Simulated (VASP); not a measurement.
# RuW (P-6m2) in VASP: single point with r2SCAN

Aim: the single point of RuW with r2SCAN.

Program: VASP 6.6.1. These are calculated values, not measurements. Logs are shortened: lines on timing, memory, paths and dates and some standing lists are left out, and cuts for length are marked.

## (1) The cell of the first run

The structure is hexagonal, space group P-6m2 (No. 187). The conventional cell has a = 2.792 Å, b = 2.792 Å, c = 4.502 Å, α = 90.00°, β = 90.00°, γ = 120.00°. Ru (site symmetry -6m2) has 6 W at 2.77 Å and 6 Ru at 2.79 Å within 3.6 Å. Within 3.6 Å of W (site symmetry -6m2) lie 6 Ru at 2.77 Å and 6 W at 2.79 Å.

## (2) Single point, r2SCAN (strained)

Contents of POSCAR:

```
RuW
1.0
    2.7915715255      0.0000000000      0.0000000000
   -1.3957857627      2.4175718575      0.0000000000
    0.0000000000      0.0000000000      4.5021769875
Ru W
1 1
Direct
    0.0000000000      0.0000000000      0.5000000000
    0.6666666700      0.3333333300      0.0000000000
```

Contents of INCAR.step1:

```
ALGO = Normal
EDIFF = 1E-5
ENCUT = 660
GGA = PE
GGA_COMPAT = F
ISMEAR = 0
LASPH = T
LCHARG = F
LREAL = F
LWAVE = T
NBANDS = 22
NELM = 120
PREC = Accurate
SIGMA = 0.1
```

Contents of INCAR.step2:

```
ALGO = Normal
EDIFF = 1E-6
ENCUT = 660
GGA_COMPAT = F
ISIF = 2
ISMEAR = 0
ISTART = 1
LASPH = T
LCHARG = T
LELF = T
LMIXTAU = T
LREAL = F
LVHAR = T
LWAVE = F
METAGGA = R2SCAN
NBANDS = 22
NELM = 120
PREC = Accurate
SIGMA = 0.1
```

Contents of KPOINTS:

```
k-points
0
Gamma
  18 18 10
```

Potentials or basis: VASP PAW PBE potentials, release 64 (Ru_sv, W_sv).

The run is started by

```console
> cat potpaw_PBE.64/Ru_sv/POTCAR potpaw_PBE.64/W_sv/POTCAR > POTCAR
> cp INCAR.step1 INCAR
> mpirun -np 1 vasp_std > vasp.out
> cp INCAR.step2 INCAR
> mpirun -np 1 vasp_std > vasp.out
```

OUTCAR:

```text
EDIFF = 1E-6
   ENCUT = 660
   ISIF = 2
   ISMEAR = 0
   ISTART = 1
   LASPH = T
   LREAL = F
   METAGGA = R2SCAN
   NELM = 120
   PREC = Accurate

 ion  position               nearest neighbor table
   1  0.000  0.000  0.500-   2 2.77   2 2.77   2 2.77   2 2.77   2 2.77   2 2.77
   2  0.667  0.333  0.000-   1 2.77   1 2.77   1 2.77   1 2.77   1 2.77   1 2.77

  LATTYP: Found a hexagonal cell.
 ALAT       =     2.7915715255
 C/A-ratio  =     1.6127750790

  Lattice vectors:

 A1 = (   2.7915715255,   0.0000000000,   0.0000000000)
 A2 = (  -1.3957857627,   2.4175718575,   0.0000000000)
 A3 = (   0.0000000000,   0.0000000000,   4.5021769875)

Analysis of symmetry for initial positions (statically):
=====================================================================
 Subroutine PRICEL returns:
 Original cell was already a primitive cell.

 Routine SETGRP: Setting up the symmetry group for a
 hexagonal supercell.

 Subroutine GETGRP returns: Found 12 space group operations
 (whereof 12 operations were pure point group operations)
 out of a pool of 24 trial point group operations.

The static configuration has the point symmetry D_3h.

Analysis of symmetry for dynamics (positions and initial velocities):
=====================================================================
 Subroutine PRICEL returns:
 Original cell was already a primitive cell.

 Routine SETGRP: Setting up the symmetry group for a
 hexagonal supercell.

 Subroutine GETGRP returns: Found 12 space group operations
 (whereof 12 operations were pure point group operations)
 out of a pool of 24 trial point group operations.

The dynamic configuration has the point symmetry D_3h.

 Subroutine INISYM returns: Found 12 space group operations
 (whereof 12 operations are pure point group operations),
 and found     1 'primitive' translations

----------------------------------------------------------------------------------------

                                     Primitive cell

  volume of cell :      30.3844

  direct lattice vectors                    reciprocal lattice vectors
     2.791571526  0.000000000  0.000000000     0.358221164  0.206819085  0.000000000
    -1.395785763  2.417571858  0.000000000     0.000000000  0.413638170  0.000000000
     0.000000000  0.000000000  4.502176988     0.000000000  0.000000000  0.222114769

  length of vectors
     2.791571526  2.791571525  4.502176988     0.413638170  0.413638170  0.222114769

  position of ions in fractional coordinates (direct lattice)
     0.000000000  0.000000000  0.500000000
[... 77 lines left out ...]
   NELM   =    120;   NELMIN=  2; NELMDL=  0     # of ELM steps
   EDIFF  = 0.1E-05   stopping-criterion for ELM
   LREAL  =      F    real-space projection
   EDIFFG = 0.1E-04   stopping-criterion for IOM
   NSW    =      0    number of steps for IOM
   IBRION =     -1    ionic relax: 0-MD 1-quasi-New 2-CG
   NFREE  =      0    steps in history (QN), initial steepest desc. (CG)
   ISIF   =      2    stress and relaxation
   ISYM   =      2    0-nonsym 1-usesym 2-fastsym
   POTIM  = 0.5000    time-step for ionic-motion
   TEBEG  =    0.0;   TEEND  =   0.0 temperature during run
   PSTRESS=    0.0 pullay stress
   NELECT =      30.0000    total number of electrons
   NUPDOWN=      -1.0000    fix difference up-down
   EMIN   =  10.00;   EMAX   =-10.00  energy-range for DOS
   EFERMI =   0.00;   METHOD = LEGACY
   ISMEAR =     0;   SIGMA  =   0.10  broadening in eV -4-tet -1-fermi 0-gaus
   EFERMI_NEDOS =   21; number of points for ismear=-14 and -15
   IALGO  =     38    algorithm
   IMIX   =      4    mixing-type and parameters
     AMIX     =   0.40;   BMIX     =  1.00
     AMIX_MAG =   1.60;   BMIX_MAG =  1.00
  volume/ion in A,a.u.               =      15.19       102.52
  Fermi-wavevector in a.u.,A,eV,Ry     =   1.630165  3.080566 36.156657  2.657439
  Thomas-Fermi vector in A             =   2.722512
   LORBIT       =      0    0 simple, 1 ext, 2 COOP (PROOUT), +10 PAW based schemes
   METAGGA = R2SCAN    functional components
   LHFCALC =     F    Hartree Fock is set to
   AEXX    =    0.0000 exact exchange contribution
   IVDW    =     0    specifies the selected vdW correction
   LEPSILON=     F    determine dielectric tensor
   LRPA    =     F    only Hartree local field effects (RPA)
 non-spin polarized calculation
 Gauss-broadening in eV      SIGMA  =   0.10
  energy-cutoff  :      660.00
  volume of cell :       30.38
 maximum number of plane-waves:      1188
 NGX is ok and might be reduce to    24
   NGX = 11   NGY = 11   NGZ = 19

 number of electron      30.0000004 magnetization

 Free energy of the ion-electron system (eV)
  ---------------------------------------------------
  ext. energy  EPLUGINS =         0.00000000
  ---------------------------------------------------
  free energy    TOTEN  =       -76.53298166 eV

  energy without entropy =      -76.52647491  energy(sigma->0) =      -76.52972828

 E-fermi :  12.0260     XC(G=0): -15.0014

 val. band max:       12.0213991696   @ k =   0.3333   0.3333   0.2000
 cond. band min:      12.0323474703   @ k =   0.0556  -0.0000   0.2000
 fundamental gap:      0.0109483007
 Fermi energy:        12.0260171239

 k-point     1 :       0.0000    0.0000    0.0000
  band No.  band energies     occupation
      1     -63.5937      2.00000
      2     -62.5799      2.00000
      3     -31.8201      2.00000
      4     -31.5054      2.00000
      5     -31.5054      2.00000
      6     -27.1696      2.00000
[... 589 lines left out ...]
     21      23.1240      0.00000
     22      24.1562      0.00000

 [... further k-points ...]

------------------------ aborting loop because EDIFF is reached ----------------------------------------

  FORCE on cell =-STRESS in cart. coord.  units (eV):
  Direction    XX          YY          ZZ          XY          YZ          ZX
  --------------------------------------------------------------------------------------
  -------------------------------------------------------------------------------------
  Total       -1.5535979     -1.5535979     -1.8649299     -0.0000000      0.0000000      0.0000000
  in kB      -81.9216129    -81.9216129    -98.3382289     -0.0000000      0.0000000      0.0000000
  external PRESSURE =     -87.3938182 kB  Pullay stress =       0.0000000 kB

 VOLUME and BASIS-vectors are now :
 -----------------------------------------------------------------------------
  energy-cutoff  :      660.00
  volume of cell :       30.38
      direct lattice vectors                 reciprocal lattice vectors
     2.791571526  0.000000000  0.000000000     0.358221164  0.206819085  0.000000000
    -1.395785763  2.417571858  0.000000000     0.000000000  0.413638170  0.000000000
     0.000000000  0.000000000  4.502176988     0.000000000  0.000000000  0.222114769

 POSITION                                       TOTAL-FORCE (eV/Angst)
 -----------------------------------------------------------------------------------
      0.00000      0.00000      2.25109         0.000000      0.000000      0.000000
      1.39579      0.80586      0.00000        -0.000000     -0.000000      0.000000
 -----------------------------------------------------------------------------------
    total drift:                               -0.000013      0.000008      0.000000

  FREE ENERGIE OF THE ION-ELECTRON SYSTEM (eV)
  ---------------------------------------------------
  free  energy   TOTEN  =       -76.5329816576 eV

  energy  without entropy=      -76.5264749087  energy(sigma->0) =      -76.52972828
```

OUTCAR.step1:

```text
EDIFF = 1E-5
   ENCUT = 660
   GGA = PE
   ISMEAR = 0
   LASPH = T
[... 822 lines left out ...]
 -----------------------------------------------------------------------------------
      0.00000      0.00000      2.25109        -0.000000      0.000000      0.000000
      1.39579      0.80586      0.00000         0.000000      0.000000      0.000000
 -----------------------------------------------------------------------------------
    total drift:                               -0.000013      0.000008      0.000000

  FREE ENERGIE OF THE ION-ELECTRON SYSTEM (eV)
  ---------------------------------------------------
  free  energy   TOTEN  =       -22.0465590366 eV

  energy  without entropy=      -22.0396418410  energy(sigma->0) =      -22.04310044
```

OSZICAR.step1:

```text
N       E                     dE             d eps       ncg     rms          rms(c)
DAV:   1     0.409177549938E+03    0.40918E+03   -0.21471E+04  9768   0.189E+03
DAV:   2    -0.910106262037E+01   -0.41828E+03   -0.40499E+03 10842   0.557E+02
DAV:   3    -0.231327571614E+02   -0.14032E+02   -0.13612E+02 11438   0.106E+02
DAV:   4    -0.232812862360E+02   -0.14853E+00   -0.14834E+00 10740   0.117E+01
DAV:   5    -0.232832132513E+02   -0.19270E-02   -0.19270E-02 11508   0.135E+00    0.262E+01
DAV:   6    -0.223673194302E+02    0.91589E+00   -0.29026E+00 11274   0.151E+01    0.856E+00
DAV:   7    -0.227591694104E+02   -0.39185E+00   -0.36977E+00 11322   0.141E+01    0.691E+00
DAV:   8    -0.220566862443E+02    0.70248E+00   -0.22019E+00 11226   0.983E+00    0.116E+00
DAV:   9    -0.220474607543E+02    0.92255E-02   -0.46421E-02 10560   0.173E+00    0.398E-01
DAV:  10    -0.220466555653E+02    0.80519E-03   -0.35240E-03 11466   0.584E-01    0.173E-01
DAV:  11    -0.220465682473E+02    0.87318E-04   -0.50266E-04 10920   0.204E-01    0.285E-02
DAV:  12    -0.220465590366E+02    0.92108E-05   -0.53607E-05  9284   0.586E-02
   1 F= -.22046559E+02 E0= -.22043100E+02  d E =-.691720E-02
```

Run time: 3.6 min. Hardware: 1 thread of Intel Xeon 6975P-C (Granite Rapids), shared host; peak memory 0.33 GiB.

What came out:

* Free energy: -76.5330 eV
* Pressure: -8.7 GPa
* Band gap on the k mesh: zero (bands 15 and 16 overlap by 2.95 eV)

Stress tensor (GPa, compression positive):
```
-8.19  0.00  0.00
 0.00 -8.19  0.00
 0.00  0.00 -9.83
```

Caveat: the cell differs from its parent crystal (strained); the cell stands under tension; the PAW data sets were made with another functional, which shifts forces and pressure a little; spin-orbit coupling is left out, which moves the levels of the heavy elements.
